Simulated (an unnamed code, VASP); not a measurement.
# NbN in two plane-wave programs

Wanted: the spread between two codes on one cell, functional and k mesh.

Calculated with the unnamed code; plane waves, with VASP 6.6.1 beside it; relaxation of cell and atoms at PBE with D3(BJ).

## (1) The structure

The structure is cubic, space group Fm-3m (No. 225). The conventional cell has a = 4.389 Å, b = 4.389 Å, c = 4.389 Å, α = 90.00°, β = 90.00°, γ = 90.00°. Nearest to Nb lie 6 N at 2.19 Å. N has 6 Nb at 2.19 Å nearest. Farther neighbours and most contacts between anions are not listed.

Structure file:

```xyz
2
Lattice="0.0000 2.1945 2.1945 2.1945 0.0000 2.1945 2.1945 2.1945 0.0000" Properties=species:S:1:pos:R:3 pbc="T T T"
Nb    2.1945    2.1945    2.1945
N     0.0000    0.0000    0.0000
```

## (2) VASP: relaxation of cell and atoms, PBE with D3(BJ)

The relaxed volume is the usual yardstick between codes: its relative difference is about their pressure difference at one cell divided by the bulk modulus.

Lines of VASP's logs that name or quote its potential files are left out.

Contents of INCAR:

```
SYSTEM = NbN
PREC = Accurate
ENCUT = 560
EDIFF = 1E-06
NELM = 100
ISMEAR = -1
SIGMA = 0.05
LREAL = .FALSE.
ALGO = Normal
GGA = PE
IVDW = 12
NBANDS = 15
LASPH = .TRUE.
LORBIT = 11
LWAVE = .FALSE.
LCHARG = .FALSE.
KPAR = 2
IBRION = 2
NSW = 60
ISIF = 3
EDIFFG = -0.01
```

Contents of POSCAR:

```
NbN
1.0
    0.0000000000      2.1945000000      2.1945000000
    2.1945000000      0.0000000000      2.1945000000
    2.1945000000      2.1945000000      0.0000000000
Nb N
1 1
Direct
    0.5000000000      0.5000000000      0.5000000000
    0.0000000000      0.0000000000      0.0000000000
```

Contents of KPOINTS:

```
Automatic mesh
0
Gamma
10 10 10
0 0 0
```

PAW data sets: Nb_sv and N (PBE family, release 64).

Run with:

```bash
> mpirun -np 2 vasp_std
```

Numbers of over 12 decimals in the logs are rounded to 6 here.

Log:

```text
[banner, memory and clock lines left out]
running    2 mpi-ranks, on    1 nodes
 distrk:  each k-point on    1 cores,    2 groups
 distr:  one band on    1 cores,    1 groups

 POSCAR found type information on POSCAR NbN
 POSCAR found :  2 types and       2 ions
 LDA part: xc-table for (Slater+PW92), standard interpolation
 POSCAR, INCAR and KPOINTS ok, starting setup
 FFT: planning ... GRIDC
 FFT: planning ... GRID_SOFT
 FFT: planning ... GRID
 WAVECAR not read
 entering main loop
       N       E                     dE             d eps       ncg     rms          rms(c)
DAV:   1     0.163172426333E+03    0.16317E+03   -0.10829E+04  1410   0.135E+03
DAV:   2    -0.141041461104E+02   -0.17728E+03   -0.17055E+03  1732   0.449E+02
DAV:   3    -0.238462236118E+02   -0.97421E+01   -0.96039E+01  2528   0.882E+01
DAV:   4    -0.239938544631E+02   -0.14763E+00   -0.14748E+00  1720   0.898E+00
DAV:   5    -0.239978650563E+02   -0.40106E-02   -0.40100E-02  2065   0.142E+00    0.128E+01
DAV:   6    -0.206963344538E+02    0.33015E+01   -0.97555E+00  2106   0.338E+01    0.462E+00
DAV:   7    -0.205530308315E+02    0.14330E+00   -0.66537E-01  1763   0.876E+00    0.273E+00
DAV:   8    -0.205425501563E+02    0.10481E-01   -0.17577E-01  2240   0.457E+00    0.114E+00
DAV:   9    -0.205361535392E+02    0.63966E-02   -0.31444E-02  2023   0.215E+00    0.453E-01
DAV:  10    -0.205361801501E+02   -0.26611E-04   -0.22628E-03  1991   0.663E-01    0.806E-02
DAV:  11    -0.205361307732E+02    0.49377E-04   -0.24483E-04  1782   0.152E-01    0.349E-02
DAV:  12    -0.205361333332E+02   -0.25600E-05   -0.12765E-05  1793   0.386E-02    0.613E-03
DAV:  13    -0.205361332718E+02    0.61428E-07   -0.17800E-06  1376   0.200E-02
   1 F= -.21557687E+02 E0= -.21552176E+02  d E =-.215577E+02
 curvature:   0.00 expect dE= 0.000E+00 dE for cont linesearch  0.000E+00
 trial: gam= 0.00000 g(F)=  0.722E-60 g(S)=  0.307E-02 ort = 0.000E+00 (trialstep = 0.100E+01)
 search vector abs. value=  0.307E-02
 bond charge predicted
       N       E                     dE             d eps       ncg     rms          rms(c)
DAV:   1    -0.205463837210E+02   -0.10250E-01   -0.92145E-01  1984   0.129E+01    0.138E+00
DAV:   2    -0.205225951736E+02    0.23789E-01   -0.69453E-02  1813   0.349E+00    0.522E-01
DAV:   3    -0.205174698186E+02    0.51254E-02   -0.24244E-02  2276   0.139E+00    0.172E-01
DAV:   4    -0.205178449136E+02   -0.37509E-03   -0.10228E-03  2336   0.327E-01    0.151E-01
DAV:   5    -0.205181867401E+02   -0.34183E-03   -0.29537E-04  2203   0.112E-01    0.796E-02
DAV:   6    -0.205184307940E+02   -0.24405E-03   -0.52529E-04  2520   0.177E-01    0.132E-02
DAV:   7    -0.205184280550E+02    0.27391E-05   -0.17599E-05  1948   0.351E-02    0.577E-03
DAV:   8    -0.205184283739E+02   -0.31898E-06   -0.43559E-06  2052   0.160E-02
   2 F= -.21556018E+02 E0= -.21550529E+02  d E =0.166990E-02
 trial-energy change:    0.001670  1 .order    0.001730   -0.003075    0.006534
 step:   0.3282(harm=  0.3200)  dis= 0.00000  next Energy=   -21.558194 (dE=-0.507E-03)
 bond charge predicted
       N       E                     dE             d eps       ncg     rms          rms(c)
DAV:   1    -0.205441141658E+02   -0.25686E-01   -0.41674E-01  1949   0.870E+00    0.915E-01
DAV:   2    -0.205332662738E+02    0.10848E-01   -0.31814E-02  1818   0.236E+00    0.351E-01
DAV:   3    -0.205310225786E+02    0.22437E-02   -0.11231E-02  2227   0.931E-01    0.108E-01
DAV:   4    -0.205311838417E+02   -0.16126E-03   -0.51690E-04  2343   0.235E-01    0.994E-02
DAV:   5    -0.205313195643E+02   -0.13572E-03   -0.12726E-04  2175   0.745E-02    0.573E-02
DAV:   6    -0.205314177268E+02   -0.98163E-04   -0.24662E-04  2494   0.122E-01    0.779E-03
DAV:   7    -0.205314178677E+02   -0.14087E-06   -0.88379E-06  1723   0.241E-02
   3 F= -.21558198E+02 E0= -.21552694E+02  d E =-.511000E-03
 curvature:  -0.16 expect dE=-0.180E-07 dE for cont linesearch -0.180E-07
 trial: gam= 0.00000 g(F)=  0.439E-64 g(S)=  0.113E-06 ort =-0.186E-04 (trialstep = 0.866E+00)
 search vector abs. value=  0.113E-06
 reached required accuracy - stopping structural energy minimisation
```

From OUTCAR (step 2):

```text
ion  position               nearest neighbor table
   1  0.500  0.500  0.500-   2 2.19   2 2.19   2 2.19   2 2.19   2 2.19   2 2.19
   2  0.000  0.000  0.000-   1 2.19   1 2.19   1 2.19   1 2.19   1 2.19   1 2.19

  LATTYP: Found a face centered cubic cell.
 ALAT       =     4.3890000000

 Subroutine GETGRP returns: Found 48 space group operations
 (whereof 48 operations were pure point group operations)

The static configuration has the point symmetry O_h .

 Found     47 irreducible k-points:

   k-points           NKPTS =     47   k-points in BZ     NKDIM =     47   number of bands    NBANDS=     15

   dimension x,y,z NGX =    24 NGY =   24 NGZ =   24
   dimension x,y,z NGXF=    48 NGYF=   48 NGZF=   48

   ENCUT  =  560.0 eV  41.16 Ry    6.42 a.u.   5.99  5.99  5.99*2*pi/ulx,y,z

   NELECT =      18.0000    total number of electrons

 k-points in reciprocal lattice and weights: Automatic mesh
   0.00000000  0.00000000  0.00000000       0.001
   0.10000000  0.00000000  0.00000000       0.008
   0.20000000  0.00000000  0.00000000       0.008
   0.30000000  0.00000000  0.00000000       0.008
   0.40000000  0.00000000  0.00000000       0.008
   0.50000000  0.00000000  0.00000000       0.004
   0.10000000  0.10000000  0.00000000       0.006
   0.20000000  0.10000000  0.00000000       0.024
   0.30000000  0.10000000  0.00000000       0.024
[...]
-0.30000000  0.40000000  0.20000000       0.024
  -0.30000000  0.50000000  0.20000000       0.012

 Edisp (eV)   -1.03759

 average (electrostatic) potential at core
       1 -75.9375       2 -56.2067

 E-fermi :  14.1470

 k-point     1 :       0.0000    0.0000    0.0000
  band No.  band energies     occupation
    ...
      9      12.0968      2.00000
     10      12.0968      2.00000
     11      12.0968      2.00000
     12      13.9862      1.92282
     13      13.9862      1.92282
     14      17.4184      0.00000
     15      23.5422      0.00000

 k-point     2 :       0.1000    0.0000    0.0000
  band No.  band energies     occupation
    ...
      7       9.9731      2.00000
      8       9.9731      2.00000
      9      12.4301      2.00000
     10      12.4301      2.00000
     11      12.5987      2.00000
     12      14.9313      0.00000
     13      14.9313      0.00000
     14      17.9888      0.00000
     15      24.1909      0.00000

 k-point     3 :       0.2000    0.0000    0.0000
  band No.  band energies     occupation
    ...
      7       8.7806      2.00000
      8       8.7806      2.00000
      9      13.1591      2.00000
     10      13.1591      2.00000
     11      13.2348      2.00000
     12      16.7745      0.00000
     13      16.7745      0.00000
     14      19.2072      0.00000
     15      25.6509      0.00000

 Edisp (eV)   -1.02678

  Total       0.00125     0.00125     0.00125     0.00000     0.00000    -0.00000
  in kB       0.09506     0.09506     0.09506     0.00000     0.00000    -0.00000
  external pressure =        0.10 kB  Pullay stress =        0.00 kB

  energy-cutoff  :      560.00
  volume of cell :       21.03
      direct lattice vectors                 reciprocal lattice vectors
     0.000000000  2.190918680  2.190918680    -0.228214769  0.228214769  0.228214769
     2.190918680 -0.000000000  2.190918680     0.228214769 -0.228214769  0.228214769
     2.190918680  2.190918680 -0.000000000     0.228214769  0.228214769 -0.228214769

 POSITION                                       TOTAL-FORCE (eV/Angst)
 -----------------------------------------------------------------------------------
      2.19092      2.19092      2.19092        -0.000000      0.000000      0.000000
      0.00000      0.00000      0.00000         0.000000     -0.000000     -0.000000
 -----------------------------------------------------------------------------------
    total drift:                                0.000000     -0.000000      0.000000

  FREE ENERGIE OF THE ION-ELECTRON SYSTEM (eV)
  ---------------------------------------------------
  free  energy   TOTEN  =       -21.5581984544 eV

  energy  without entropy=      -21.5471904611  energy(sigma->0) =      -21.55269446

 reached required accuracy - stopping structural energy minimisation

 total charge
# of ion       s       p       d       tot
------------------------------------------
    1        2.152   6.060   2.450  10.662
    2        1.239   2.518   0.000   3.758
--------------------------------------------------
tot          3.391   8.578   2.450  14.420

[... 3 further parts left out ...]
```

CONTCAR:

```
NbN
   1.00000000000000
     0.0000000000000000    2.1909186802083305    2.1909186802083305
     2.1909186802083305   -0.0000000000000000    2.1909186802083305
     2.1909186802083305    2.1909186802083305   -0.0000000000000000
  Nb              N
     1     1
Direct
     0.5000000000000000    0.5000000000000000    0.5000000000000000
     0.0000000000000000    0.0000000000000000    0.0000000000000000
```

## (3) the unnamed code: relaxation of cell and atoms, PBE with D3(BJ)

The unnamed code runs on its default PAW (the set named soft_2) files.

The same cell, functional, mesh and smearing now go to the unnamed code, which takes its cutoff from its data sets.

Contents of input.yaml:

```yaml
crystal:
  lattice:
    - [0.0, 2.1945, 2.1945]
    - [2.1945, 0.0, 2.1945]
    - [2.1945, 2.1945, 0.0]
  atoms:
    - { symbol: Nb, position: [0.5, 0.5, 0.5] }
    - { symbol: "N", position: [0.0, 0.0, 0.0] }
hamiltonian:
  xc: pbe
  pseudopotentials: { kind: paw }
  dispersion: d3bj
kpoints:
  mp_grid: { grid: [10, 10, 10] }
scf:
  occupations: { method: fermi_dirac, width: 0.05 }
relax:
  f_tol: 0.01
  max_steps: 60
  cell: { stress_tol: 0.05 }
output:
  forces: true
  stress: true
```

Run with:

```bash
> dft run input.yaml --threads 4 --pin off --max-ram 9216MiB --backend cpu --events-out ev --progress --plain --runs-dir out
```

Log:

```text
Engine: dft, aarch64-unknown-linux-gnu
Pseudopotentials: kind: paw
Pseudopotential: Nb, paw, valence charge 13, recommended cutoff 420 eV (normal), Nb.paw
Pseudopotential: N, paw, valence charge 5, recommended cutoff 420 eV (normal), N.paw
Functional definition: PBE
  parameter kappa = 0.804
  parameter beta = 0.066725
  exchange = pbe_x(kappa = kappa, mu = beta*pi^2/3)
  correlation = pbe_c(beta = beta)
Crystal: 2 atoms, lattice volume = 21.137 Å³
Basis set: ecut = 420 eV, 411 PW (Γ), exchange–correlation on 48×48×48 points (8 copies of the dense FFT grid, shifted against one another)
Bands: 13, of which v1, the nominal top of the filled ones, is band 9 counted from 1 (8 counted from 0)
Symmetry: 48 space group operations
Space group: Fm-3m (ITA 225), of the structure as read, at distance tolerance 2.8e-5 Å
k-points: 47 of 1000
Non-local potential: Nb, projectors of the file, l = 0: 3, l = 1: 2, l = 2: 2, l = 3: 1
Non-local potential: N, projectors of the file, l = 0: 2, l = 1: 2, l = 2: 1
PAW form: soft (Blöchl's): semilocal exchange-correlation on the pseudo side does not see the compensation charge
PAW one-centre angular grid: Nb, 590 points (default); XC on 64 Gauss nodes
PAW one-centre angular grid: N, 110 points (default); XC on 64 Gauss nodes
Initial density: superposition of atomic densities (neutral atoms: chi_scale 0, normalization atom), corrected by the library's trained network
Initial wavefunctions: pseudopotential atomic-orbital guess
Functional: x = pbe(κ = 0.804, μ = 0.219515), c = pbe(β = 0.066725)
SCF iter   1: F=—  HF=-4939.230963 eV  |F-HF|=—  |Δ(HF+E_count)|=         —  Δρ=1.92e-3  dr2=4.02e-4  ethr=1.77e-3  ⟨swp⟩=5.1  Hψ=7154  notcnv=0  defer=4
automatic band count: the SCF goes on with 17 bands, as 13 were too few: the levels above may hold too much charge
preconditioner: auto → none  [metal: Δε(μ)=0.034 eV  Ē_g=15.056 eV  σ=0.050 eV  W_gap=0.17  n_scr=8 (ndim 8)  ℏωp=25.5 eV  f_vac=0.000  D(μ)=1.50/eV (n_scr^D=14)  sad-step TF]
SCF iter   2: F=—  HF=-4939.230958 eV  |F-HF|=—  |Δ(HF+E_count)|=   5.34e-6  Δρ=1.16e-3  dr2=1.66e-4  ethr=2.23e-6  ⟨swp⟩=2.6  Hψ=1529  notcnv=0  defer=35
SCF iter   3: F=—  HF=-4939.231043 eV  |F-HF|=—  |Δ(HF+E_count)|=   8.54e-5  Δρ=1.70e-4  dr2=5.24e-6  ethr=9.20e-7  ⟨swp⟩=2.5  Hψ=894  notcnv=0  defer=35
SCF iter   4: F=—  HF=-4939.231041 eV  |F-HF|=—  |Δ(HF+E_count)|=   2.50e-6  Δρ=3.95e-5  dr2=6.09e-8  ethr=2.91e-8  ⟨swp⟩=2.6  Hψ=1090  notcnv=0  defer=35
iter 5 did not close the SCF: its close was put off for the readings that it lacked (scf_convergence_deferred on its scf_iter line)
SCF iter   5: F=-4939.231041 eV  HF=-4939.231041 eV  |F-HF|=5.89e-10  |Δ(HF+E_count)|=   2.66e-7  Δρ=5.97e-6  dr2=3.00e-9  ethr=3.38e-10  ⟨swp⟩=2.0  Hψ=941  notcnv=0  defer=35
SCF iter   6: F=-4939.231041 eV  HF=-4939.231041 eV  |F-HF|=2.68e-10  |Δ(HF+E_count)|=  3.63e-10  Δρ=1.81e-6  dr2=3.60e-10  ethr=1.67e-11  ⟨swp⟩=1.9  Hψ=2119  notcnv=0
SCF 1 converged in 6 iterations: F = -4939.231041 eV  dr2 = 3.60e-10
  greatest PAW one-centre occupation: 0.998 electrons in one spin orbital (limit 2), on the Nb atom at site 0 (counted from 0), in its partial waves of l = 0
relax step   1: F+E_penalty+E_count = -4939.23104080 eV  Δ(F+E_penalty+E_count) = +0.000e0 eV  max|allowed force component| = 2.544e-29 eV/Å  Δτ_max = 0.0000 Å  P = -0.959 GPa  Ω = 21.137 Å³  (6 SCF iters, dr2 threshold 1.00e-7 eV, accepted)
[...]
relax step   2: F+E_penalty+E_count = -4939.23142961 eV  Δ(F+E_penalty+E_count) = -3.888e-4 eV  max|allowed force component| = 8.579e-30 eV/Å  Δτ_max = 0.0000 Å  P = +0.305 GPa  Ω = 21.055 Å³  energy of the carried Pulay correction = +2.217e-4 eV  (6 SCF iters, dr2 threshold 2.00e-7 eV, accepted)
[...]
relax step   3: F+E_penalty+E_count = -4939.23139470 eV  Δ(F+E_penalty+E_count) = +3.491e-5 eV  max|allowed force component| = 1.321e-29 eV/Å  Δτ_max = 0.0000 Å  P = -0.001 GPa  Ω = 21.075 Å³  energy of the carried Pulay correction = +1.683e-4 eV  (6 SCF iters, dr2 threshold 2.00e-7 eV, accepted)
[...]
relax step   4: F+E_penalty+E_count = -4939.23134450 eV  Δ(F+E_penalty+E_count) = +5.020e-5 eV  max|allowed force component| = 1.095e-29 eV/Å  Δτ_max = 0.0000 Å  P = -0.013 GPa  Ω = 21.075 Å³  stress off target by 1.29e-2 GPa  SCF on the basis re-selected at this cell (its energy is not comparable with the rows above)  (7 SCF iters)
basis re-selected at this cell: Δ(F+E_penalty+E_count) = +5.020e-5 eV, ΔP = -0.011 GPa vs the last step (what re-selecting the basis moved, of the pressure what is left beyond the Pulay correction that the steps carried, after the strain that the cell walked since its last selection, with what the two solves' SCF thresholds leave and, on support functions, any second-order correction that the steps lacked; it is no m [...]
SCF converged after 7 iterations
Free energy (F): -4939.231345 eV
Harris-Foulkes:  -4939.231345 eV  (|F-HF|=1.82e-12)
Internal energy: -4939.220307 eV  (E = F + TS)
E sigma→0 (E₀):  -4939.225826 eV
Entropy (-TS):   -0.011037 eV (-5.519 meV/atom)
Fermi energy:    20.757128 eV
--- Per-component energies (eV) ---
  E_band       = -7.689144
  E_kinetic    = 529.545146
  E_local      = -718.271631  (includes V_loc(G=0)·N_el)
  E_nonlocal   = 163.830810
  E_hartree    = 217.542110
  E_xc         = -237.557375
  E_vxc        = -292.053202  (∫ρ·V_xc dr)
  E_paw        = -3200.145603  (= ΣΔE_a)
  E_vpaw       = -125.824587  (= ΣTr[D̂ρ^β])
  E_aug_tail   = 0.000100  (compensation charges beyond the density's cutoff)
  E_ewald      = -1693.138919
  E_disp       = -1.024945  (pairwise vdW)
  E_smearing   = -0.011037  (= −TS)
  E_closure    = 0.000000  (closes the sum)
  Σ components = -4939.231345   (vs F -4939.231345, Δ=0.00e0)
--- Forces (eV/Å), atoms counted from 1 ---
  atom   1  Nb     0.00000000    -0.00000000    -0.00000000
  atom   2  N     -0.00000000     0.00000000     0.00000000
  max |Σ_I F_I| component: 2.02e-29 eV/Å
--- Stress (GPa, compression-positive) ---
       -0.012858      -0.000000      -0.000000
       -0.000000      -0.012858      -0.000000
       -0.000000      -0.000000      -0.012858
  P = ⅓ Tr σ = -0.0129 GPa (-0.129 kbar)
--- Relaxed structure (3 steps of the walk, 3 accepted, 1 SCFs on fresh bases) ---
  F+E_penalty+E_count = -4939.23134450 eV   max|allowed force component| = 1.095e-29 eV/Å   (the final SCF, on the basis selected at the relaxed cell)
  cell:  # Å, volume = 21.0749 Å³
    - [0, 2.192361, 2.192361]
    - [2.192361, 0, 2.192361]
    - [2.192361, 2.192361, 0]
  atoms:
    - { symbol: Nb, position: [0.5, 0.5, 0.5] }
    - { symbol: N, position: [0, 0, 0] }
```

Wall time 1.1 s (4 threads of Arm Neoverse V2, shared host); peak memory 0.29 GiB; 3.5 s of CPU time.

## (4) Side by side

Known differences besides the PAW data sets themselves: both relaxations stop at a tolerance, which leaves soft axes loose, and VASP keeps its plane-wave basis; the cutoff is 420 eV in the unnamed code and 560 eV in VASP; the unnamed code adds a Pulay correction to the stress that steers its cell, VASP none. Total energies have different zeros and are not compared.

Both answers:

| quantity | unnamed code | VASP | difference |
| --- | --- | --- | --- |
| volume (Å³) | 21.07 | 21.03 | +0.20 % |
| edge a after relaxation, in the typed setting (Å) | 3.100 | 3.098 | +0.07 % |

The walks stopped with -0.01 GPa left in the unnamed code and 0.01 GPa in VASP; each walk ends within a tolerance, so the volume difference is uncertain by about these residues over the bulk modulus, most in soft cells.

## (5) What came out

```json
{
  "difference in volume (relaxation of cell and atoms, PBE with D3(BJ))": "0.20 %"
}
```

What this shows: The difference in volume is 0.20 % (relaxation of cell and atoms, PBE with D3(BJ)), within the 1.2 % picked in this series as the mark of a large difference, as far as the stopping tolerances let one tell. How closely two codes agree says nothing of how well the functional describes the real material.

[Lines on the potential files, build, host, timing and source positions are cut from VASP's logs without a mark.]

[Logs are printed without paths, hosts, clocks, repeated set-up lines and the standing remarks that a program may print on its own settings, such as how far it seeks lower states.]

[Hosts, paths, dates, database ids (printed as entryN), source tags and the programs' standing remarks are cut or masked in the printed files.]
